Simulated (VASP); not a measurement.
# Ta2O5: excitons from the Bethe-Salpeter equation

Wanted: the lowest vertical excitons of Ta2O5 and its absorption. The cell has space group Pmmm. The start is a cell from a database of measured crystal structures.

Calculated with VASP 6.6.1; LDA; plane waves and PAW (Ta_sv_GW, O_GW), in the first sound run; inputs show where later runs differ.

## 1. The starting structure

Symmetry: Pmmm, No. 47, orthorhombic system. The conventional cell has a = 3.677 Å, b = 3.897 Å, c = 6.217 Å, α = 90.00°, β = 90.00°, γ = 90.00°. Ta has 6 O at 1.95 to 2.16 Å nearest. Nearest to Ta lie 6 O at 1.84 to 1.98 Å. Nearest to O lie 3 Ta at 1.98 to 2.16 Å. O has 2 Ta at 1.95 Å nearest. Nearest to O lie 2 Ta at 1.84 Å. Nearest to O lie 2 Ta at 1.95 Å. Farther neighbours and most contacts between anions are not listed.

## 2. Ground state

The orbitals come from a self-consistent LDA run with a tight EDIFF and a narrow smearing. KPOINTS_OPT adds the bands along a path, which shows whether the mesh holds the band edges.

Input file INCAR:

```
SYSTEM = Ta2O5
PREC = Accurate
ENCUT = 440
EDIFF = 1E-08
NELM = 100
ISMEAR = 0
SIGMA = 0.01
LREAL = .FALSE.
ALGO = Normal
GGA = CA
NBANDS = 35
LASPH = .TRUE.
LORBIT = 11
LWAVE = .TRUE.
LCHARG = .FALSE.
KPAR = 8
```

Input file POSCAR:

```
Ta2O5
1.0
    3.6770000000      0.0000000000      0.0000000000
    0.0000000000      3.8970000000      0.0000000000
    0.0000000000      0.0000000000      6.2170000000
Ta O
2 5
Direct
    0.5000000000      0.0000000000      0.5000000000
    0.0000000000      0.0000000000      0.0000000000
    0.0000000000      0.0000000000      0.3190000000
    0.0000000000      0.0000000000      0.6810000000
    0.5000000000      0.5000000000      0.5000000000
    0.5000000000      0.0000000000      0.0000000000
    0.0000000000      0.5000000000      0.0000000000
```

Input file KPOINTS:

```
Automatic mesh
0
Gamma
6 6 4
0 0 0
```

Input file KPOINTS_OPT:

```
Line mode
8
Line-mode
Reciprocal
  0.00000000   0.00000000   0.00000000 GAMMA
  0.50000000   0.00000000   0.00000000 X

  0.50000000   0.00000000   0.00000000 X
  0.50000000   0.50000000   0.00000000 S

  0.50000000   0.50000000   0.00000000 S
  0.00000000   0.50000000   0.00000000 Y

  0.00000000   0.50000000   0.00000000 Y
  0.00000000   0.00000000   0.00000000 GAMMA

  0.00000000   0.00000000   0.00000000 GAMMA
  0.00000000   0.00000000   0.50000000 Z

  0.00000000   0.00000000   0.50000000 Z
  0.50000000   0.00000000   0.50000000 U

  0.50000000   0.00000000   0.50000000 U
  0.50000000   0.50000000   0.50000000 R

  0.50000000   0.50000000   0.50000000 R
  0.00000000   0.50000000   0.50000000 T

  0.00000000   0.50000000   0.50000000 T
  0.00000000   0.00000000   0.50000000 Z

  0.00000000   0.50000000   0.00000000 Y
  0.00000000   0.50000000   0.50000000 T

  0.50000000   0.00000000   0.50000000 U
  0.50000000   0.00000000   0.00000000 X

  0.50000000   0.50000000   0.00000000 S
  0.50000000   0.50000000   0.50000000 R
```

The projector-augmented-wave data sets are Ta_sv_GW and O_GW (LDA family, release 64).

Launch:

```bash
mpirun -np 8 vasp_std
```

The program printed:

```text
[banner, memory and clock lines left out]
running    8 mpi-ranks, on    1 nodes
 distrk:  each k-point on    1 cores,    8 groups
 distr:  one band on    1 cores,    1 groups

 POSCAR found type information on POSCAR TaO
 POSCAR found :  2 types and       7 ions
|                                                                             |
|           W    W    AA    RRRRR   N    N  II  N    N   GGGG   !!!           |
|           W    W   A  A   R    R  NN   N  II  NN   N  G    G  !!!           |
|           W    W  A    A  R    R  N N  N  II  N N  N  G       !!!           |
|           W WW W  AAAAAA  RRRRR   N  N N  II  N  N N  G  GGG   !            |
|           WW  WW  A    A  R   R   N   NN  II  N   NN  G    G                |
|           W    W  A    A  R    R  N    N  II  N    N   GGGG   !!!           |
|                                                                             |
|     For optimal performance we recommend to set                             |
|       NCORE = 2 up to number-of-cores-per-socket                            |
|     NCORE specifies how many cores store one orbital (NPAR=cpu/NCORE).      |
|     This setting can greatly improve the performance of VASP for DFT.       |
|     The default, NCORE=1 might be grossly inefficient on modern             |
|     multi-core architectures or massively parallel machines. Do your        |
|     Unfortunately you need to use the default for GW and RPA                |
|     calculations (for HF NCORE is supported but not extensively tested      |
|     yet).                                                                   |
|                                                                             |

 LDA part: xc-table for (Slater(with rela. corr.)+CA(PZ))
 , standard interpolation
 POSCAR, INCAR and KPOINTS ok, starting setup
 FFT: planning ... GRIDC
 FFT: planning ... GRID_SOFT
 FFT: planning ... GRID
 WAVECAR not read
 entering main loop
       N       E                     dE             d eps       ncg     rms          rms(c)
DAV:   1     0.599032989744E+03    0.59903E+03   -0.29897E+04  3368   0.143E+03
DAV:   2    -0.521610232099E+02   -0.65119E+03   -0.62876E+03  5030   0.615E+02
DAV:   3    -0.949865383464E+02   -0.42826E+02   -0.42543E+02  4232   0.147E+02
DAV:   4    -0.965431333825E+02   -0.15566E+01   -0.15542E+01  5320   0.278E+01
DAV:   5    -0.965677235287E+02   -0.24590E-01   -0.24581E-01  4562   0.279E+00    0.816E+01
DAV:   6    -0.779539612778E+02    0.18614E+02   -0.87778E+01  5143   0.682E+01    0.132E+02
DAV:   7    -0.788923895049E+02   -0.93843E+00   -0.37877E+00  4571   0.121E+01    0.112E+02
DAV:   8    -0.786052556625E+02    0.28713E+00   -0.88481E+00  4894   0.210E+01    0.161E+02
DAV:   9    -0.778933478706E+02    0.71191E+00   -0.24173E+00  4147   0.116E+01    0.336E+02
DAV:  10    -0.773559913842E+02    0.53736E+00   -0.34757E+00  4673   0.135E+01    0.286E+02
DAV:  11    -0.771575253721E+02    0.19847E+00   -0.36860E-01  4612   0.431E+00    0.216E+02
DAV:  12    -0.770723925004E+02    0.85133E-01   -0.20999E-01  5104   0.362E+00    0.107E+02
DAV:  13    -0.769688534631E+02    0.10354E+00   -0.31376E-01  4797   0.391E+00    0.231E+01
DAV:  14    -0.769671521908E+02    0.17013E-02   -0.13696E-02  5048   0.927E-01    0.143E+01
DAV:  15    -0.769660182782E+02    0.11339E-02   -0.43045E-03  4660   0.502E-01    0.419E-01
DAV:  16    -0.769659190421E+02    0.99236E-04   -0.32000E-04  4589   0.128E-01    0.160E+00
DAV:  17    -0.769658966185E+02    0.22424E-04   -0.82452E-05  4795   0.698E-02    0.479E-01
DAV:  18    -0.769658850976E+02    0.11521E-04   -0.15441E-05  4778   0.248E-02    0.142E-01
DAV:  19    -0.769658825640E+02    0.25336E-05   -0.43851E-06  5416   0.159E-02    0.726E-02
DAV:  20    -0.769658817191E+02    0.84497E-06   -0.15482E-06  4802   0.800E-03    0.304E-02
DAV:  21    -0.769658816084E+02    0.11063E-06   -0.20412E-07  4552   0.308E-03    0.221E-02
DAV:  22    -0.769658815975E+02    0.10918E-07   -0.18183E-08  2976   0.107E-03    0.450E-02
DAV:  23    -0.769658815689E+02    0.28625E-07   -0.16787E-08  3040   0.988E-04    0.315E-02
DAV:  24    -0.769658815424E+02    0.26496E-07   -0.56845E-08  4157   0.143E-03    0.204E-02
DAV:  25    -0.769658815395E+02    0.28649E-08   -0.58819E-09  2118   0.702E-04
   1 F= -.76965882E+02 E0= -.76965882E+02  d E =-.873022E-16
 Start KPOINTS_OPT (optional k-point list driver)
k-point batch [1-48\96]
       N       E                     dE             ncg
DAV:   1    -0.389354293823E+04   -0.51109E+05     3408
DAV:   2    -0.333286477237E+05   -0.29435E+05     5103
DAV:   3    -0.353805483412E+05   -0.20519E+04     4752
DAV:   4    -0.354664897382E+05   -0.85941E+02     5568
DAV:   5    -0.354676573552E+05   -0.11676E+01     4808
DAV:   6    -0.354677069789E+05   -0.49624E-01     5360
DAV:   7    -0.354677077961E+05   -0.81721E-03     5144
DAV:   8    -0.354677078223E+05   -0.26147E-04     5224
DAV:   9    -0.354677078233E+05   -0.98307E-06     4328
DAV:  10    -0.354677078233E+05   -0.57087E-07     3384
DAV:  11    -0.354677078233E+05   -0.11962E-07     3096
DAV:  12    -0.354677078233E+05   -0.53842E-09     2928
k-point batch [49-96\96]
       N       E                     dE             ncg
DAV:   1    -0.349193358414E+04   -0.77131E+05     3400
DAV:   2    -0.338154136824E+05   -0.30323E+05     5236
DAV:   3    -0.358335259800E+05   -0.20181E+04     4616
DAV:   4    -0.359239602444E+05   -0.90434E+02     5624
DAV:   5    -0.359249161141E+05   -0.95587E+00     4680
DAV:   6    -0.359249516676E+05   -0.35553E-01     5144
DAV:   7    -0.359249522299E+05   -0.56226E-03     4968
DAV:   8    -0.359249522496E+05   -0.19711E-04     5136
DAV:   9    -0.359249522499E+05   -0.27639E-06     4200
DAV:  10    -0.359249522499E+05   -0.99608E-08     3208
 writing wavefunctions
```

The job ended after 1.8 min (8 MPI ranks of AMD EPYC 7R43, shared host; peak memory 2.2 GiB; 14 min of CPU time).

Lines that name or quote the potential files are left out of all logs, and their timing lines are given in words.

From OUTCAR (step 2):

```text
ion  position               nearest neighbor table
   1  0.500  0.000  0.500-   5 1.95   5 1.95   3 2.16   4 2.16   3 2.16   4 2.16
   2  0.000  0.000  0.000-   6 1.84   6 1.84   7 1.95   7 1.95   3 1.98   4 1.98
   3  0.000  0.000  0.319-   2 1.98   1 2.16   1 2.16
   4  0.000  0.000  0.681-   2 1.98   1 2.16   1 2.16
   5  0.500  0.500  0.500-   1 1.95   1 1.95
   6  0.500  0.000  0.000-   2 1.84   2 1.84
   7  0.000  0.500  0.000-   2 1.95   2 1.95

  LATTYP: Found a simple orthorhombic cell.
 ALAT       =     3.6770000000
 B/A-ratio  =     1.0598313843
 C/A-ratio  =     1.6907805276

 Subroutine GETGRP returns: Found  8 space group operations
 (whereof  8 operations were pure point group operations)

The static configuration has the point symmetry D_2h.

 Found     48 irreducible k-points:

   k-points           NKPTS =     48   k-points in BZ     NKDIM =     48   number of bands    NBANDS=     35

   dimension x,y,z NGX =    28 NGY =   28 NGZ =   48
   dimension x,y,z NGXF=    56 NGYF=   56 NGZF=   96

   ENCUT  =  440.0 eV  32.34 Ry    5.69 a.u.   6.29  6.67 10.63*2*pi/ulx,y,z

   NELECT =      56.0000    total number of electrons

 k-points in reciprocal lattice and weights: Automatic mesh
   0.00000000  0.00000000  0.00000000       0.007
   0.16666667  0.00000000  0.00000000       0.014
   0.33333333  0.00000000  0.00000000       0.014
   0.50000000  0.00000000  0.00000000       0.007
   0.00000000  0.16666667  0.00000000       0.014
   0.16666667  0.16666667  0.00000000       0.028
   0.33333333  0.16666667  0.00000000       0.028
   0.50000000  0.16666667  0.00000000       0.014
   0.00000000  0.33333333  0.00000000       0.014
[...]
0.33333333  0.50000000  0.50000000       0.014
   0.50000000  0.50000000  0.50000000       0.007

 average (electrostatic) potential at core
       1 -90.7517       2 -87.8127       3 -71.8807       4 -71.8807       5 -72.1388
       6 -71.5256       7 -70.1348

 E-fermi :   4.3760

 k-point     1 :       0.0000    0.0000    0.0000
  band No.  band energies     occupation
    ...
     24       2.3937      2.00000
     25       2.7194      2.00000
     26       3.3822      2.00000
     27       3.4724      2.00000
     28       3.6550      2.00000
     29       4.5164      0.00000
     30       4.9742      0.00000
     31       5.3699      0.00000
     32       6.3673      0.00000
     33       6.5562      0.00000
    ...

 k-point     2 :       0.1667    0.0000    0.0000
  band No.  band energies     occupation
    ...
     24       1.6805      2.00000
     25       2.4224      2.00000
     26       3.2776      2.00000
     27       3.2960      2.00000
     28       3.3508      2.00000
     29       4.8263      0.00000
     30       5.1625      0.00000
     31       5.4670      0.00000
     32       7.3496      0.00000
     33       7.5959      0.00000
    ...

 k-point     3 :       0.3333    0.0000    0.0000
  band No.  band energies     occupation
    ...
     24       1.3773      2.00000
     25       2.1364      2.00000
     26       2.8932      2.00000
     27       3.1265      2.00000
     28       3.2607      2.00000
     29       4.6952      0.00000
     30       4.7583      0.00000
     31       6.2552      0.00000
     32       7.8859      0.00000
     33       8.1991      0.00000
    ...

  Total       -2.9466994     -8.1862604      2.2248966     -0.0000000      0.0000000      0.0000000
  in kB      -52.9958075   -147.2282784     40.0143271     -0.0000000      0.0000000      0.0000000
  external PRESSURE =     -53.4032529 kB  Pullay stress =       0.0000000 kB

  energy-cutoff  :      440.00
  volume of cell :       89.09
      direct lattice vectors                 reciprocal lattice vectors
     3.677000000  0.000000000  0.000000000     0.271960838  0.000000000  0.000000000
     0.000000000  3.897000000  0.000000000     0.000000000  0.256607647  0.000000000
     0.000000000  0.000000000  6.217000000     0.000000000  0.000000000  0.160849284

 POSITION                                       TOTAL-FORCE (eV/Angst)
 -----------------------------------------------------------------------------------
      1.83850      0.00000      3.10850        -0.000000     -0.000000      0.000000
      0.00000      0.00000      0.00000        -0.000000     -0.000000      0.000000
      0.00000      0.00000      1.98322         0.000000      0.000000      0.833361
      0.00000      0.00000      4.23378        -0.000000      0.000000     -0.833361
      1.83850      1.94850      3.10850        -0.000000     -0.000000      0.000000
      1.83850      0.00000      0.00000        -0.000000     -0.000000      0.000000
      0.00000      1.94850      0.00000        -0.000000     -0.000000      0.000000
 -----------------------------------------------------------------------------------
    total drift:                                0.000000     -0.000000      0.000000

  FREE ENERGIE OF THE ION-ELECTRON SYSTEM (eV)
  ---------------------------------------------------
  free  energy   TOTEN  =       -76.9658815395 eV

  energy  without entropy=      -76.9658815395  energy(sigma->0) =      -76.96588154

 total charge
# of ion       s       p       d       f       tot
--------------------------------------------------
    1        3.278   6.081   1.852   0.180  11.391
    2        3.552   6.137   2.195   0.346  12.229
    3        1.532   3.457   0.000   0.000   4.989
    4        1.532   3.457   0.000   0.000   4.989
    5        1.544   3.429   0.000   0.000   4.973
    6        1.557   3.548   0.000   0.000   5.105
    7        1.539   3.464   0.000   0.000   5.003
--------------------------------------------------
tot         14.535  29.572   4.047   0.526  48.680

[... 3 further parts left out ...]
```

Numbers from this step:

```yaml
free_energy_toten: -76.9659 eV
fermi_energy: 4.376 eV
pressure: -5.340 GPa
least_gap_on_mesh_and_path: 0.1137 eV
least_direct_gap_on_mesh_and_path: 0.2445 eV
```

The highest empty bands on the path are converged less tightly, to about 0.1 eV. Electronic bands along the path, in eV, zero at the valence-band top; v1 is the highest filled band, c1 the lowest empty one:

| point | v4 | v3 | v2 | v1 | c1 | c2 | c3 | c4 |
| --- | --- | --- | --- | --- | --- | --- | --- | --- |
| Γ | -1.59 | -0.93 | -0.84 | -0.66 | 0.20 | 0.66 | 1.06 | 2.05 |
| 0.43 of the way | -2.00 | -1.14 | -1.10 | -0.98 | 0.57 | 0.73 | 1.39 | 3.50 |
| X | -2.17 | -1.60 | -1.22 | -1.20 | 0.11 | 0.20 | 2.29 | 3.33 |
| 0.57 of the way | -2.31 | -1.94 | -0.89 | -0.48 | 0.24 | 2.13 | 3.29 | 3.34 |
| S | -2.31 | -1.73 | -0.85 | 0.00 | 0.24 | 3.25 | 3.36 | 4.18 |
| 0.57 of the way | -2.41 | -1.73 | -0.83 | -0.79 | 0.68 | 3.50 | 3.54 | 3.79 |
| Y | -2.54 | -1.71 | -1.37 | -0.81 | 0.44 | 2.11 | 3.63 | 3.68 |
| 0.43 of the way | -2.20 | -1.57 | -1.39 | -0.97 | 0.37 | 2.09 | 2.57 | 2.67 |
| Γ | -1.59 | -0.93 | -0.84 | -0.66 | 0.20 | 0.66 | 1.06 | 2.05 |
| 0.57 of the way | -2.00 | -1.24 | -0.86 | -0.66 | 0.67 | 0.77 | 1.24 | 2.22 |
| Z | -2.03 | -1.31 | -0.87 | -0.66 | 0.68 | 1.14 | 1.38 | 2.21 |
| 0.57 of the way | -2.56 | -1.27 | -1.26 | -1.10 | 0.71 | 1.09 | 1.11 | 3.73 |
| U | -2.44 | -1.48 | -1.18 | -1.07 | 0.19 | 0.71 | 1.32 | 3.10 |
| 0.57 of the way | -2.84 | -2.41 | -1.25 | -0.44 | 0.76 | 2.17 | 3.10 | 3.15 |
| R | -3.28 | -2.58 | -0.91 | 0.00 | 0.79 | 3.18 | 3.29 | 4.09 |
| 0.43 of the way | -2.89 | -2.25 | -1.06 | -0.41 | 1.19 | 3.44 | 3.88 | 3.95 |
| T | -2.55 | -1.81 | -1.77 | -1.38 | 1.32 | 2.90 | 3.63 | 3.70 |
| 0.43 of the way | -2.25 | -1.88 | -1.61 | -1.29 | 1.26 | 2.53 | 2.66 | 2.92 |
| Z | -2.03 | -1.31 | -0.87 | -0.66 | 0.68 | 1.14 | 1.38 | 2.21 |
| jump to Y | -2.54 | -1.71 | -1.37 | -0.81 | 0.44 | 2.11 | 3.63 | 3.68 |
| 0.43 of the way | -2.47 | -2.06 | -1.74 | -0.95 | 0.78 | 2.40 | 3.63 | 3.69 |
| T | -2.55 | -1.81 | -1.77 | -1.38 | 1.32 | 2.90 | 3.63 | 3.70 |
| jump to U | -2.44 | -1.48 | -1.18 | -1.07 | 0.19 | 0.71 | 1.32 | 3.10 |
| 0.57 of the way | -2.38 | -1.54 | -1.20 | -1.18 | 0.14 | 0.41 | 1.88 | 3.23 |
| X | -2.17 | -1.60 | -1.22 | -1.20 | 0.11 | 0.20 | 2.29 | 3.33 |
| jump to S | -2.31 | -1.73 | -0.85 | 0.00 | 0.24 | 3.25 | 3.36 | 4.18 |

Of the projections kept (Ta, O), the largest for each band there; the rest of the weight can lie on other orbitals:

| point | v4 | v3 | v2 | v1 | c1 | c2 | c3 | c4 |
| --- | --- | --- | --- | --- | --- | --- | --- | --- |
| Γ | O 0.94 | O 0.94 | O 0.88 | O 0.92 | Ta 0.95 | Ta 1.00 | Ta 0.91 | Ta 1.00 |
| X | O 0.95 | O 0.93 | O 0.86 | O 0.91 | Ta 1.00 | Ta 0.94 | Ta 0.72 | Ta 0.76 |
| S | O 0.77 | O 0.98 | O 0.95 | O 1.00 | Ta 0.97 | Ta 0.65 | Ta 0.77 | Ta 0.73 |
| Y | O 0.67 | O 0.83 | O 0.92 | O 0.97 | Ta 0.96 | Ta 1.00 | Ta 0.69 | Ta 0.69 |
| Γ | O 0.94 | O 0.94 | O 0.88 | O 0.92 | Ta 0.95 | Ta 1.00 | Ta 0.91 | Ta 1.00 |
| Z | O 0.85 | O 0.95 | O 0.87 | O 0.92 | Ta 1.00 | Ta 0.84 | Ta 0.76 | Ta 1.00 |

The cell has a gap of 0.114 eV on mesh and path and a pressure of -5.3 GPa, which holds the misfit of the given cell and coordinates with this functional, and any error of cutoff, mesh and data sets. Spin-orbit coupling is left out, which can shift or reorder these edges. Forces of up to 0.83 eV/Å remain in these settings.

(Part 1 of 5 ends here.)

[Lines on the potential files, build, host, timing and source positions are cut from VASP's logs without a mark.]

[Logs are printed without paths, hosts, clocks, repeated set-up lines and the standing remarks that a program may print on its own settings, such as how far it seeks lower states.]

[Hosts, paths, dates, database ids (printed as entryN), source tags and the programs' standing remarks are cut or masked in the printed files.]

[Pressures printed for these runs are not shown converged in the cutoff: they can be off by several GPa and have the wrong sign.]

[In band tables of VASP the shares of atoms and orbitals are scaled to a sum of 1 inside the atoms' spheres.]
